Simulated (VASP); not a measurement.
# ScGa (Cmcm) in VASP: notebook

Runs on ScGa. Level: PBEsol. Tasks: single point.

Program: VASP 6.6.1. These are calculated values, not measurements. Logs are shortened: lines on timing, memory, paths and dates and some standing lists are left out, and cuts for length are marked.

## (1) The cell of the first run

Symmetry: Cmcm, No. 63, orthorhombic system. Conventional cell: a = 4.022 Å, b = 10.205 Å, c = 3.895 Å, α = 90.00°, β = 90.00°, γ = 90.00°. Within 4.1 Å of Sc (site symmetry m2m) lie 7 Ga at 2.85 to 3.02 Å and 10 Sc at 3.42 to 4.02 Å. Ga (site symmetry m2m) has 2 Ga at 2.58 Å and 7 Sc at 2.85 to 3.02 Å within 3.4 Å.

## (2) Single point, PBEsol

INCAR reads:

```
SYSTEM = ScGa
  PREC = Accurate
  ENCUT = 520
  EDIFF = 1E-7
  ISMEAR = 1
  SIGMA = 0.25
  LREAL = .False.
  LASPH = .True.
  NELM = 60
  ALGO = Normal
  ISIF = 2
  LWAVE = .False.
  LCHARG = .False.
  GGA = PS
  NBANDS = 32
```

KPOINTS reads:

```
regular mesh
0
Gamma
  6 6 6
  0 0 0
```

POSCAR reads:

```
ScGa
1.0
    2.0110000000     -5.1025000000      0.0000000000
    2.0110000000      5.1025000000      0.0000000000
    0.0000000000      0.0000000000      3.8950000000
Sc Ga
2 2
Direct
    0.8620000000      0.1380000000      0.2500000000
    0.1380000000      0.8620000000      0.7500000000
    0.5830000000      0.4170000000      0.2500000000
    0.4170000000      0.5830000000      0.7500000000
```

Potentials or basis: VASP PAW PBE potentials, release 64 (Sc_sv, Ga_d).

Started as:

```
cat potpaw_PBE.64/Sc_sv/POTCAR potpaw_PBE.64/Ga_d/POTCAR > POTCAR
mpirun -np 1 vasp_std > vasp.out
```

OUTCAR:

```text
SYSTEM = ScGa
   PREC = Accurate
   ENCUT = 520
   EDIFF = 1E-7
   ISMEAR = 1
   LREAL = .False.
   LASPH = .True.
   NELM = 60
   ISIF = 2
   GGA = PS

 ion  position               nearest neighbor table
   1  0.862  0.138  0.250-   3 2.85   4 2.86   4 2.86   4 2.86   4 2.86   3 3.02   3 3.02   2 3.42
                             2 3.42
   2  0.138  0.862  0.750-   4 2.85   3 2.86   3 2.86   3 2.86   3 2.86   4 3.02   4 3.02   1 3.42
                             1 3.42
   3  0.583  0.417  0.250-   4 2.58   4 2.58   1 2.85   2 2.86   2 2.86   2 2.86   2 2.86   1 3.02
                             1 3.02
   4  0.417  0.583  0.750-   3 2.58   3 2.58   2 2.85   1 2.86   1 2.86   1 2.86   1 2.86   2 3.02
                             2 3.02

  LATTYP: Found a base centered orthorhombic cell.
 ALAT       =     4.0220000000
 B/A-ratio  =     2.5372948782
 C/A-ratio  =     0.9684236698

  Lattice vectors:

 A1 = (   2.0110000000,  -5.1025000000,   0.0000000000)
 A2 = (   2.0110000000,   5.1025000000,   0.0000000000)
 A3 = (   0.0000000000,   0.0000000000,   3.8950000000)

Analysis of symmetry for initial positions (statically):
=====================================================================
 Subroutine PRICEL returns:
 Original cell was already a primitive cell.

 Routine SETGRP: Setting up the symmetry group for a
 base centered orthorhombic supercell.

 Subroutine GETGRP returns: Found  8 space group operations
 (whereof  4 operations were pure point group operations)
 out of a pool of  8 trial point group operations.

The static configuration has the point symmetry C_2h.
 The point group associated with its full space group is D_2h.

Analysis of symmetry for dynamics (positions and initial velocities):
=====================================================================
 Subroutine PRICEL returns:
 Original cell was already a primitive cell.

 Routine SETGRP: Setting up the symmetry group for a
 base centered orthorhombic supercell.

 Subroutine GETGRP returns: Found  8 space group operations
 (whereof  4 operations were pure point group operations)
 out of a pool of  8 trial point group operations.

The dynamic configuration has the point symmetry C_2h.
 The point group associated with its full space group is D_2h.

 Subroutine INISYM returns: Found  8 space group operations
 (whereof  4 operations are pure point group operations),
 and found     1 'primitive' translations

----------------------------------------------------------------------------------------
[... 98 lines left out ...]
   LREAL  =      F    real-space projection
   EDIFFG = 0.1E-05   stopping-criterion for IOM
   NSW    =      0    number of steps for IOM
   IBRION =     -1    ionic relax: 0-MD 1-quasi-New 2-CG
   NFREE  =      0    steps in history (QN), initial steepest desc. (CG)
   ISIF   =      2    stress and relaxation
   ISYM   =      2    0-nonsym 1-usesym 2-fastsym
   POTIM  = 0.5000    time-step for ionic-motion
   TEBEG  =    0.0;   TEEND  =   0.0 temperature during run
   PSTRESS=    0.0 pullay stress
   NELECT =      48.0000    total number of electrons
   NUPDOWN=      -1.0000    fix difference up-down
   EMIN   =  10.00;   EMAX   =-10.00  energy-range for DOS
   EFERMI =   0.00;   METHOD = LEGACY
   ISMEAR =     1;   SIGMA  =   0.25  broadening in eV -4-tet -1-fermi 0-gaus
   EFERMI_NEDOS =   21; number of points for ismear=-14 and -15
   IALGO  =     38    algorithm
   IMIX   =      4    mixing-type and parameters
     AMIX     =   0.40;   BMIX     =  1.00
     AMIX_MAG =   1.60;   BMIX_MAG =  1.00
  volume/ion in A,a.u.               =      19.98       134.86
  Fermi-wavevector in a.u.,A,eV,Ry     =   1.381161  2.610016 25.954562  1.907606
  Thomas-Fermi vector in A             =   2.505971
   LORBIT       =      0    0 simple, 1 ext, 2 COOP (PROOUT), +10 PAW based schemes
   GGA     = PS    functional components
   LHFCALC =     F    Hartree Fock is set to
   AEXX    =    0.0000 exact exchange contribution
   IVDW    =     0    specifies the selected vdW correction
   LEPSILON=     F    determine dielectric tensor
   LRPA    =     F    only Hartree local field effects (RPA)
 non-spin polarized calculation
 Methfessel and Paxton  Order N= 1 SIGMA  =   0.25
  energy-cutoff  :      520.00
  volume of cell :       79.93
 maximum number of plane-waves:      2191
 NGX is ok and might be reduce to    42
   NGX = 21   NGY = 21   NGZ = 15

 number of electron      47.9999996 magnetization

 Free energy of the ion-electron system (eV)
  ---------------------------------------------------
  ext. energy  EPLUGINS =         0.00000000
  ---------------------------------------------------
  free energy    TOTEN  =       -22.43554013 eV

  energy without entropy =      -22.41757792  energy(sigma->0) =      -22.42955273

 E-fermi :   4.5732     XC(G=0): -10.8202

 val. band max:        4.5723845531   @ k =   0.3333  -0.0000   0.5000
 cond. band min:       4.5809146736   @ k =  -0.3333   0.1667   0.3333
 fundamental gap:      0.0085301204
 Fermi energy:         4.5731974624

 k-point     1 :       0.0000    0.0000    0.0000
  band No.  band energies     occupation
      1     -44.6569      2.00000
      2     -44.6344      2.00000
      3     -23.4537      2.00000
      4     -23.3771      2.00000
      5     -23.3634      2.00000
      6     -23.3545      2.00000
[... 829 lines left out ...]
     31       7.7575     -0.00000
     32       8.2443     -0.00000

 [... further k-points ...]

------------------------ aborting loop because EDIFF is reached ----------------------------------------

  FORCE on cell =-STRESS in cart. coord.  units (eV):
  Direction    XX          YY          ZZ          XY          YZ          ZX
  --------------------------------------------------------------------------------------
  -------------------------------------------------------------------------------------
  Total       -0.9302584     -1.0307307     -1.4906063      0.0000000      0.0000000      0.0000000
  in kB      -18.6458266    -20.6596640    -29.8772762      0.0000000      0.0000000      0.0000000
  external PRESSURE =     -23.0609223 kB  Pullay stress =       0.0000000 kB

 VOLUME and BASIS-vectors are now :
 -----------------------------------------------------------------------------
  energy-cutoff  :      520.00
  volume of cell :       79.93
      direct lattice vectors                 reciprocal lattice vectors
     2.011000000 -5.102500000  0.000000000     0.248632521 -0.097991181  0.000000000
     2.011000000  5.102500000  0.000000000     0.248632521  0.097991181  0.000000000
     0.000000000  0.000000000  3.895000000     0.000000000  0.000000000  0.256739409

 POSITION                                       TOTAL-FORCE (eV/Angst)
 -----------------------------------------------------------------------------------
      2.01100     -3.69421      0.97375         0.000000      0.022175     -0.000000
      2.01100      3.69421      2.92125         0.000000     -0.022175      0.000000
      2.01100     -0.84701      0.97375         0.000000      0.160616     -0.000000
      2.01100      0.84701      2.92125         0.000000     -0.160616      0.000000
 -----------------------------------------------------------------------------------
    total drift:                                0.000000     -0.000000     -0.000000

  FREE ENERGIE OF THE ION-ELECTRON SYSTEM (eV)
  ---------------------------------------------------
  free  energy   TOTEN  =       -22.4355401342 eV

  energy  without entropy=      -22.4175779200  energy(sigma->0) =      -22.42955273
```

It took 99 s on 1 thread of Intel Xeon 6975P-C (Granite Rapids), shared host; peak memory 0.29 GiB.

What came out:

```yaml
Free_energy: -22.4355 eV
Pressure: -2.3 GPa
Largest_force: 0.161 eV/Å
Band_gap_on_the_k_mesh: zero (bands 24 and 25 overlap by 0.95 eV)
```

Forces on the atoms (eV/Å):
```
Sc   0.000  0.022  0.000
Sc   0.000 -0.022  0.000
Ga   0.000  0.161  0.000
Ga   0.000 -0.161  0.000
```

Caveat: the PAW data sets were made with another functional, which shifts forces and pressure a little.

## (3) Single point, PBEsol

INCAR reads:

```
ALGO = Normal ; EDIFF = 1E-7
ENCUT = 520 ; GGA = PS
ISIF = 2 ; ISMEAR = 1
LASPH = T ; LCHARG = F
LREAL = F ; LWAVE = F
NBANDS = 32 ; NELM = 80
PREC = Accurate ; SIGMA = 0.15
```

KPOINTS reads:

```
k-points
0
Gamma
  6 6 6
```

POSCAR is that of step 2.

Potentials or basis: VASP PAW PBE potentials, release 64 (Sc_sv, Ga_d).

Started as:

```
cat potpaw_PBE.64/Sc_sv/POTCAR potpaw_PBE.64/Ga_d/POTCAR > POTCAR
mpirun -np 1 vasp_std > vasp.out
```

Run time: 94 s. Hardware: 1 thread of Intel Xeon 6975P-C (Granite Rapids), shared host; peak memory 0.28 GiB.

It converged, with:

```
Free energy            : -22.4280 eV
Pressure               : -2.3 GPa
Largest force          : 0.166 eV/Å
Band gap on the k mesh : zero (bands 24 and 25 overlap by 0.95 eV)
```

Forces in eV/Å, atoms in the order of the input:
```
Sc   0.000  0.025  0.000
Sc   0.000 -0.025  0.000
Ga   0.000  0.166  0.000
Ga   0.000 -0.166  0.000
```

Stress tensor (GPa, compression positive):
```
-1.77  0.00  0.00
 0.00 -2.12  0.00
 0.00  0.00 -3.03
```

Levels at points of the mesh, in eV from the Fermi level:
| k point | band 22 | band 23 | band 24 | band 25 | band 26 | band 27 |
| --- | --- | --- | --- | --- | --- | --- |
| (0.00, 0.00, 0.00) | -0.32 | -0.16 | 0.31 | 0.77 | 1.33 | 1.55 |
| (0.50, 0.00, 0.00) | -2.06 | -0.65 | -0.46 | 0.79 | 1.35 | 1.94 |
| (0.50, 0.50, 0.00) | -0.06 | -0.03 | 0.00 | 0.43 | 1.79 | 1.82 |
| (0.00, 0.00, 0.50) | -1.41 | -0.41 | -0.41 | -0.34 | -0.34 | 2.82 |
| (0.50, 0.00, 0.50) | -1.90 | -1.12 | -1.12 | -0.03 | -0.03 | 2.69 |
| (0.50, 0.50, 0.50) | -3.13 | 0.07 | 0.07 | 0.65 | 0.65 | 1.89 |

Caveat: the PAW data sets were made with another functional, which shifts forces and pressure a little.

## (4) Single point, PBEsol

INCAR reads:

```
  PREC = Accurate
  ENCUT = 520
  EDIFF = 1E-6
  ISMEAR = 1
  SIGMA = 0.1
  LREAL = False
  LASPH = True
  NELM = 100
  ALGO = Normal
  ISIF = 2
  LWAVE = False
  LCHARG = True
  GGA = PS
  LELF = True
  LVHAR = True
  NBANDS = 32
```

KPOINTS reads:

```
regular mesh
0
Gamma
  6 6 6
```

POSCAR is that of step 3.

Started as:

```
cat potpaw_PBE.64/Sc_sv/POTCAR potpaw_PBE.64/Ga_d/POTCAR > POTCAR
mpirun -np 1 vasp_std > vasp.out
```

Wall time 1.7 min (1 thread of Intel Xeon 6975P-C (Granite Rapids), shared host); peak memory 0.28 GiB.

Results (log left out):

```
Free energy            : -22.4249 eV
Pressure               : -2.3 GPa
Largest force          : 0.170 eV/Å
Band gap on the k mesh : zero (bands 24 and 25 overlap by 0.95 eV)
```

Forces on the atoms (eV/Å):
```
Sc   0.000  0.022  0.000
Sc   0.000 -0.022  0.000
Ga   0.000  0.170  0.000
Ga   0.000 -0.170  0.000
```

Stress tensor (GPa, compression positive):
```
-1.70  0.00  0.00
 0.00 -2.22  0.00
 0.00  0.00 -3.06
```

Levels at points of the mesh, in eV from the Fermi level:
```tsv
k point	band 21	band 22	band 23	band 24	band 25	band 26	band 27	band 28
(0.00, 0.00, 0.00)	-1.80	-0.32	-0.16	0.32	0.77	1.34	1.55	2.09
(0.50, 0.00, 0.00)	-2.88	-2.06	-0.64	-0.46	0.79	1.36	1.95	2.23
(0.50, 0.50, 0.00)	-0.52	-0.06	-0.03	0.00	0.43	1.79	1.82	1.97
(0.00, 0.00, 0.50)	-1.41	-1.41	-0.41	-0.41	-0.34	-0.34	2.82	2.82
(0.50, 0.00, 0.50)	-1.90	-1.90	-1.12	-1.12	-0.03	-0.03	2.69	2.69
(0.50, 0.50, 0.50)	-3.13	-3.13	0.07	0.07	0.65	0.65	1.89	1.89
```

Caveat: the PAW data sets were made with another functional, which shifts forces and pressure a little.

## (5) Single point, PBEsol

INCAR reads:

```
PREC     = Accurate       # precision mode
ENCUT    = 520            # plane-wave cutoff, eV
EDIFF    = 1E-6           # SCF threshold, eV
ISMEAR   = 1              # smearing method
SIGMA    = 0.05           # smearing width, eV
LREAL    = False          # projectors in reciprocal space
LASPH    = True           # aspherical terms in the spheres
NELM     = 100            # most SCF steps
ALGO     = Normal         # electronic algorithm
ISIF     = 2              # what is computed and relaxed
LWAVE    = False          # write WAVECAR
LCHARG   = False          # write CHGCAR
GGA      = PS             # functional
NBANDS   = 32             # bands
```

KPOINTS reads:

```
Automatic mesh
0
Gamma
  6 6 6
```

POSCAR is that of step 4.

Potentials or basis: VASP PAW PBE potentials, release 64 (Sc_sv, Ga_d).

Started as:

```
cat potpaw_PBE.64/Sc_sv/POTCAR potpaw_PBE.64/Ga_d/POTCAR > POTCAR
mpirun -np 1 vasp_std > vasp.out
```

OUTCAR:

```text
PREC = Accurate
   ENCUT = 520
   EDIFF = 1E-6
   ISMEAR = 1
   LREAL = False
   LASPH = True
   NELM = 100
   ISIF = 2
   GGA = PS

 ion  position               nearest neighbor table
   1  0.862  0.138  0.250-   3 2.85   4 2.86   4 2.86   4 2.86   4 2.86   3 3.02   3 3.02   2 3.42
                             2 3.42
   2  0.138  0.862  0.750-   4 2.85   3 2.86   3 2.86   3 2.86   3 2.86   4 3.02   4 3.02   1 3.42
                             1 3.42
   3  0.583  0.417  0.250-   4 2.58   4 2.58   1 2.85   2 2.86   2 2.86   2 2.86   2 2.86   1 3.02
                             1 3.02
   4  0.417  0.583  0.750-   3 2.58   3 2.58   2 2.85   1 2.86   1 2.86   1 2.86   1 2.86   2 3.02
                             2 3.02

  LATTYP: Found a base centered orthorhombic cell.
 ALAT       =     4.0220000000
 B/A-ratio  =     2.5372948782
 C/A-ratio  =     0.9684236698

  Lattice vectors:

 A1 = (   2.0110000000,  -5.1025000000,   0.0000000000)
 A2 = (   2.0110000000,   5.1025000000,   0.0000000000)
 A3 = (   0.0000000000,   0.0000000000,   3.8950000000)

Analysis of symmetry for initial positions (statically):
=====================================================================
 Subroutine PRICEL returns:
 Original cell was already a primitive cell.

 Routine SETGRP: Setting up the symmetry group for a
 base centered orthorhombic supercell.

 Subroutine GETGRP returns: Found  8 space group operations
 (whereof  4 operations were pure point group operations)
 out of a pool of  8 trial point group operations.

The static configuration has the point symmetry C_2h.
 The point group associated with its full space group is D_2h.

Analysis of symmetry for dynamics (positions and initial velocities):
=====================================================================
 Subroutine PRICEL returns:
 Original cell was already a primitive cell.

 Routine SETGRP: Setting up the symmetry group for a
 base centered orthorhombic supercell.

[... 128 lines left out ...]
     AMIX     =   0.40;   BMIX     =  1.00
     AMIX_MAG =   1.60;   BMIX_MAG =  1.00
  volume/ion in A,a.u.               =      19.98       134.86
  Fermi-wavevector in a.u.,A,eV,Ry     =   1.381161  2.610016 25.954562  1.907606
  Thomas-Fermi vector in A             =   2.505971
   LORBIT       =      0    0 simple, 1 ext, 2 COOP (PROOUT), +10 PAW based schemes
   GGA     = PS    functional components
   LHFCALC =     F    Hartree Fock is set to
   AEXX    =    0.0000 exact exchange contribution
   IVDW    =     0    specifies the selected vdW correction
   LEPSILON=     F    determine dielectric tensor
   LRPA    =     F    only Hartree local field effects (RPA)
 non-spin polarized calculation
 Methfessel and Paxton  Order N= 1 SIGMA  =   0.05
  energy-cutoff  :      520.00
  volume of cell :       79.93
 maximum number of plane-waves:      2191
 NGX is ok and might be reduce to    42
   NGX = 21   NGY = 21   NGZ = 15

 number of electron      47.9999996 magnetization

 Free energy of the ion-electron system (eV)
  ---------------------------------------------------
  ext. energy  EPLUGINS =         0.00000000
  ---------------------------------------------------
  free energy    TOTEN  =       -22.42314679 eV

  energy without entropy =      -22.42189014  energy(sigma->0) =      -22.42272791

 E-fermi :   4.5644     XC(G=0): -10.8199

 val. band max:        4.5625538890   @ k =   0.5000   0.5000   0.1667
 cond. band min:       4.5655708308   @ k =   0.5000   0.5000   0.0000
 fundamental gap:      0.0030169419
 Fermi energy:         4.5643972708

 k-point     1 :       0.0000    0.0000    0.0000
  band No.  band energies     occupation
      1     -44.6558      2.00000
      2     -44.6332      2.00000
      3     -23.4594      2.00000
      4     -23.3743      2.00000
      5     -23.3571      2.00000
      6     -23.3517      2.00000
[... 829 lines left out ...]
     31       7.7591      0.00000
     32       8.2459      0.00000

 [... further k-points ...]

------------------------ aborting loop because EDIFF is reached ----------------------------------------

  FORCE on cell =-STRESS in cart. coord.  units (eV):
  Direction    XX          YY          ZZ          XY          YZ          ZX
  --------------------------------------------------------------------------------------
  -------------------------------------------------------------------------------------
  Total       -0.8010127     -1.1645150     -1.5260786      0.0000000      0.0000000      0.0000000
  in kB      -16.0552633    -23.3411969    -30.5882730      0.0000000      0.0000000      0.0000000
  external PRESSURE =     -23.3282444 kB  Pullay stress =       0.0000000 kB

 VOLUME and BASIS-vectors are now :
 -----------------------------------------------------------------------------
  energy-cutoff  :      520.00
  volume of cell :       79.93
      direct lattice vectors                 reciprocal lattice vectors
     2.011000000 -5.102500000  0.000000000     0.248632521 -0.097991181  0.000000000
     2.011000000  5.102500000  0.000000000     0.248632521  0.097991181  0.000000000
     0.000000000  0.000000000  3.895000000     0.000000000  0.000000000  0.256739409

 POSITION                                       TOTAL-FORCE (eV/Angst)
 -----------------------------------------------------------------------------------
      2.01100     -3.69421      0.97375         0.000000      0.015454      0.000000
      2.01100      3.69421      2.92125         0.000000     -0.015454      0.000000
      2.01100     -0.84701      0.97375         0.000000      0.172057      0.000000
      2.01100      0.84701      2.92125         0.000000     -0.172057     -0.000000
 -----------------------------------------------------------------------------------
    total drift:                                0.000000     -0.000000     -0.000000

  FREE ENERGIE OF THE ION-ELECTRON SYSTEM (eV)
  ---------------------------------------------------
  free  energy   TOTEN  =       -22.4231467926 eV

  energy  without entropy=      -22.4218901376  energy(sigma->0) =      -22.42272791
```

OSZICAR:

```text
N       E                     dE             d eps       ncg     rms          rms(c)
DAV:   1     0.631608065561E+03    0.63161E+03   -0.22571E+04  3368   0.232E+03
DAV:   2     0.439805738655E+02   -0.58763E+03   -0.57178E+03  3864   0.687E+02
DAV:   3    -0.230046462010E+02   -0.66985E+02   -0.64810E+02  4608   0.239E+02
DAV:   4    -0.255873214424E+02   -0.25827E+01   -0.25456E+01  4912   0.446E+01
DAV:   5    -0.256587865776E+02   -0.71465E-01   -0.71315E-01  4936   0.783E+00    0.100E+01
DAV:   6    -0.225886262047E+02    0.30702E+01   -0.89860E+00  4760   0.207E+01    0.260E+00
DAV:   7    -0.224501174698E+02    0.13851E+00   -0.88109E-01  4800   0.794E+00    0.114E+00
DAV:   8    -0.224273165493E+02    0.22801E-01   -0.79507E-02  4440   0.260E+00    0.431E-01
DAV:   9    -0.224244207688E+02    0.28958E-02   -0.43833E-02  4896   0.162E+00    0.219E-01
DAV:  10    -0.224231491837E+02    0.12716E-02   -0.92041E-03  4800   0.765E-01    0.474E-02
DAV:  11    -0.224231466524E+02    0.25313E-05   -0.41748E-04  5120   0.174E-01    0.119E-02
DAV:  12    -0.224231474372E+02   -0.78479E-06   -0.30846E-05  4752   0.432E-02    0.821E-03
DAV:  13    -0.224231472493E+02    0.18783E-06   -0.11179E-05  4176   0.259E-02    0.363E-03
DAV:  14    -0.224231467926E+02    0.45677E-06   -0.20937E-06  3552   0.130E-02
   1 F= -.22423147E+02 E0= -.22422728E+02  d E =-.125666E-02
```

Run time: 1.7 min. Hardware: 1 thread of Intel Xeon 6975P-C (Granite Rapids), shared host; peak memory 0.28 GiB.

What came out:

```
Free energy            : -22.4231 eV
Pressure               : -2.3 GPa
Largest force          : 0.172 eV/Å
Band gap on the k mesh : zero (bands 24 and 25 overlap by 0.95 eV)
```

Forces on the atoms (eV/Å):
```
Sc   0.000  0.015  0.000
Sc   0.000 -0.015  0.000
Ga   0.000  0.172  0.000
Ga   0.000 -0.172  0.000
```

Caveat: the PAW data sets were made with another functional, which shifts forces and pressure a little.

(Part 1 of 2 ends here.)
